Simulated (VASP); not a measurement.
# SiC2N4 (P1) in VASP: notebook, part 2 of 2

VASP 6.6.1. Earlier steps stand in the parts before.

## 3. Single point, PBEsol

INCAR reads:

```
  PREC = Accurate
  ENCUT = 520
  EDIFF = 1E-7
  ISMEAR = -1
  SIGMA = 0.0259
  LREAL = Auto
  LASPH = T
  NELM = 80
  ALGO = Normal
  ISIF = 2
  LWAVE = F
  LCHARG = F
  GGA = PS
  NBANDS = 84
```

KPOINTS reads:

```
Automatic mesh
0
Gamma
  2 2 2
  0.5 0.5 0.5
```

POSCAR reads:

```
SiC2N4
1.0
   -6.7343633169      6.7343633169      0.0000000000
    0.0000000000      6.7343633169     -6.7343633169
   -6.7343633169      0.0000000000     -6.7343633169
Si C N
4 8 16
Direct
   -0.0038847028      0.0882380371     -0.0347536937
    0.6276871771      0.4375238402      0.4273905883
    0.7498424517      0.8399265430      0.7186439567
    0.3699735050      0.1943289868      0.1696757282
    0.8883343857      0.9579134948      0.3417868018
    0.5056474294      0.3117848564      0.7991976742
    0.3679168146      0.9640264706      0.8322031700
    1.0023701844      0.3258817347      0.3074992991
    0.8626488840      0.4601805478      0.8591688223
    0.4858441468      0.8194207441      0.3055743956
    0.8926662725      0.9538163740      0.8313560966
    0.5054581019      0.3095620776      0.2957232044
    0.9429426660      1.0096927029      0.1831361692
    0.5596462980      0.3620086095      0.6433718076
    0.5284421604      0.9095390628      0.7763001867
    0.1538492135      0.2764364517      0.2483891084
    0.8760921742      0.3088768607      0.9153975974
    0.5278792267      0.6642621269      0.3653205781
    0.8145358725      0.9296269306      0.7818390919
    0.4506712598      0.2541194942      0.2489816663
    0.2160083191      1.0317136414      0.8701154399
    0.8451666820      0.3721657686      0.3497893400
    0.8305582483      0.9034511080      0.4968514234
    0.4583121454      0.2864616014     -0.0495450697
    0.9447211563      0.9927283672      0.8968217507
    0.5586937210      0.3648688650      0.3430619037
    0.8337262538      0.6176445054      0.8007702059
    0.4407484955     -0.0241404410      0.2382631326
```

Potentials or basis: VASP PAW PBE potentials, release 64 (Si, C, N).

Launch:

```bash
$ cat potpaw_PBE.64/Si/POTCAR potpaw_PBE.64/C/POTCAR potpaw_PBE.64/N/POTCAR > POTCAR
$ mpirun -np 1 vasp_std > vasp.out
```

Wall time 17 min (1 thread of Intel Xeon 6975P-C (Granite Rapids), shared host); peak memory 1 GiB.

It converged, with:

```yaml
Free_energy: -242.3913 eV
Pressure: -3.7 GPa
Largest_force: 4.590 eV/Å
Band_gap_on_the_k_mesh: 3.87 eV (least direct gap 3.93 eV)
```

Forces on the atoms (eV/Å):
```
Si  -0.022  0.045 -0.637
Si   1.766 -0.114  0.156
Si   0.512 -0.689  0.633
Si  -1.270  1.209  0.020
C    1.171  0.651  1.031
C    0.636  1.212  0.099
C   -2.413  3.018  2.478
C    3.014 -2.607 -1.534
C    1.524  1.108 -1.024
C    0.561  0.297  0.117
C   -0.524  0.291 -1.826
C    0.490 -0.538  0.358
N   -0.694 -0.525 -0.555
N    0.176 -0.274  0.408
N    0.358 -0.878 -0.892
N   -1.568  1.662  1.664
N   -1.029  0.260  0.955
N   -1.169 -0.604  0.985
N    0.303 -0.430  0.796
N   -0.312  0.264 -0.362
N    1.278 -1.200 -1.710
N   -0.640  0.628 -0.110
N   -0.559 -0.324 -0.509
N   -0.766 -1.928 -0.736
N    0.631 -0.354  0.720
N   -1.044  0.920 -1.002
N   -0.557 -0.983  0.555
N    0.149 -0.116 -0.080
```

Stress tensor (GPa, compression positive):
```
-3.69 -0.65  0.75
-0.65 -3.62  0.90
 0.75  0.90 -3.80
```

Levels at points of the mesh, in eV from the valence-band top:
| k point | band 61 | band 62 | band 63 | band 64 | band 65 | band 66 | band 67 | band 68 |
| --- | --- | --- | --- | --- | --- | --- | --- | --- |
| (0.25, 0.25, 0.25) | -0.27 | -0.22 | -0.19 | -0.13 | 3.87 | 3.99 | 4.20 | 4.33 |

Caveat: the cell stands under tension; the atoms stand as in a frame of molecular dynamics; the PAW data sets were made with another functional, which shifts forces and pressure a little; a shifted mesh leaves out Γ, where band edges can lie.

## 4. Single point, PBEsol

INCAR reads:

```
SYSTEM = SiC2N4
PREC = Accurate
ENCUT = 520
EDIFF = 1E-6
ISMEAR = -1
SIGMA = 0.0259
LREAL = Auto
LASPH = .True.
NELM = 60
ALGO = Normal
ISIF = 2
LWAVE = .False.
LCHARG = .False.
GGA = PS
NBANDS = 84
```

KPOINTS is that of step 3.

POSCAR reads:

```
SiC2N4
1.0
   -6.7343633169      6.7343633169      0.0000000000
    0.0000000000      6.7343633169     -6.7343633169
   -6.7343633169      0.0000000000     -6.7343633169
Si C N
4 8 16
Direct
    0.0139652400      0.0776910861     -0.0256258820
    0.6202976886      0.4401768750      0.4315309203
    0.7646533544      0.8319293505      0.7146302143
    0.3724436717      0.1967167403      0.1737098141
    0.8993529477      0.9248439989      0.3468748848
    0.4810493357      0.3260468580      0.8052753831
    0.3894054087      0.9706762455      0.8404967528
    0.9978799307      0.3461770460      0.2931026895
    0.8884952769      0.4581176950      0.8457712677
    0.4809240083      0.8097157435      0.3066782861
    0.8802530723      0.9596939897      0.8470632978
    0.5116963309      0.3098692336      0.2958220260
    0.9307298560      0.9931210547      0.1894121151
    0.5472106755      0.3442223698      0.6550346770
    0.5414476215      0.9009610433      0.7828146110
    0.1533878485      0.2772928059      0.2502065037
    0.9430816547      0.2997982742      0.8887752588
    0.5353740703      0.6547081428      0.3566076535
    0.8188019031      0.9067171183      0.8059401082
    0.4640402296      0.2545176759      0.2445566748
    0.2299554430      1.0272535315      0.9037765285
    0.8426255361      0.4042719960      0.3331460443
    0.8415626294      0.8902713171      0.5037002520
    0.4225072017      0.2726176052     -0.0409802660
    0.9537397520      0.9991617148      0.8907862136
    0.5656153107      0.3628448429      0.3463697888
    0.8292642878      0.6154764459      0.7954866329
    0.4276436932     -0.0267554617      0.2427397993
```

Launch:

```bash
$ cat potpaw_PBE.64/Si/POTCAR potpaw_PBE.64/C/POTCAR potpaw_PBE.64/N/POTCAR > POTCAR
$ mpirun -np 1 vasp_std > vasp.out
```

Wall time 14 min (1 thread of Intel Xeon 6975P-C (Granite Rapids), shared host); peak memory 1 GiB.

Results (log left out):

- Free energy: -242.2152 eV
- Pressure: -3.9 GPa
- Largest force: 4.995 eV/Å
- Band gap on the k mesh: 3.69 eV (least direct gap 3.80 eV)

Forces on the atoms (eV/Å):
```
Si   1.125  0.710  0.768
Si  -0.885  0.131  0.908
Si  -0.789 -1.303 -1.788
Si  -0.553 -1.308 -0.003
C    1.532  0.952 -0.971
C   -0.671 -0.718  0.477
C    1.427 -2.188 -1.468
C   -0.548 -0.269  0.812
C   -0.099 -0.745  0.683
C    2.971  3.161 -2.477
C   -1.370  0.974 -0.308
C   -1.304  1.200 -1.145
N   -1.916 -1.209 -0.865
N    2.012  2.570  1.709
N   -0.682  1.153  0.580
N   -0.110  0.263 -0.428
N    0.419  0.346 -1.139
N    0.037 -0.137 -0.637
N    0.718 -0.186  0.531
N    1.215 -1.114  1.125
N   -1.158  1.067  1.323
N    0.508 -1.259 -1.146
N    1.092  1.411  1.951
N   -0.783 -0.202 -1.117
N    0.679 -0.402  0.000
N    0.361 -0.655  0.475
N   -1.003 -0.586  0.706
N   -2.228 -1.653  1.443
```

Stress tensor (GPa, compression positive):
```
-3.92  0.07  0.83
 0.07 -4.49  1.12
 0.83  1.12 -3.27
```

Levels at points of the mesh, in eV from the valence-band top:
```csv
k point,band 60,band 61,band 62,band 63,band 64,band 65,band 66,band 67,band 68,band 69
"(0.25, 0.25, 0.25)",-0.40,-0.32,-0.28,-0.10,-0.04,3.76,3.98,4.02,4.17,4.44
```

Caveat: the cell stands under tension; the atoms stand as in a frame of molecular dynamics; the PAW data sets were made with another functional, which shifts forces and pressure a little; a shifted mesh leaves out Γ, where band edges can lie.

## 5. Summary

```tsv
cell	smearing	gap on the mesh (eV)	pressure (GPa)	largest force (eV/Å)
a = 9.615 Å, angles 60.0°, 28 atoms, atomic positions A	fermi-dirac 0.1034 eV	2.96	-4.3	9.34
a = 9.524 Å, angles 60.0°, 28 atoms, atomic positions B	fermi-dirac 0.0259 eV	3.87	-3.7	4.59
a = 9.524 Å, angles 60.0°, 28 atoms, atomic positions C	fermi-dirac 0.0259 eV	3.69	-3.9	4.99
```

Alike in all rows: task single point; level PBEsol; potentials or basis VASP PAW PBE potentials, release 64 (Si, C, N); no spin polarisation; k mesh 2 × 2 × 2, shifted; cutoff (eV) 520.

Caveats: the cell stands under tension; the atoms stand as in a frame of molecular dynamics; the PAW data sets were made with another functional, which shifts forces and pressure a little; a shifted mesh leaves out Γ, where band edges can lie.

Absolute energies hang on the potentials; compare differences alone.
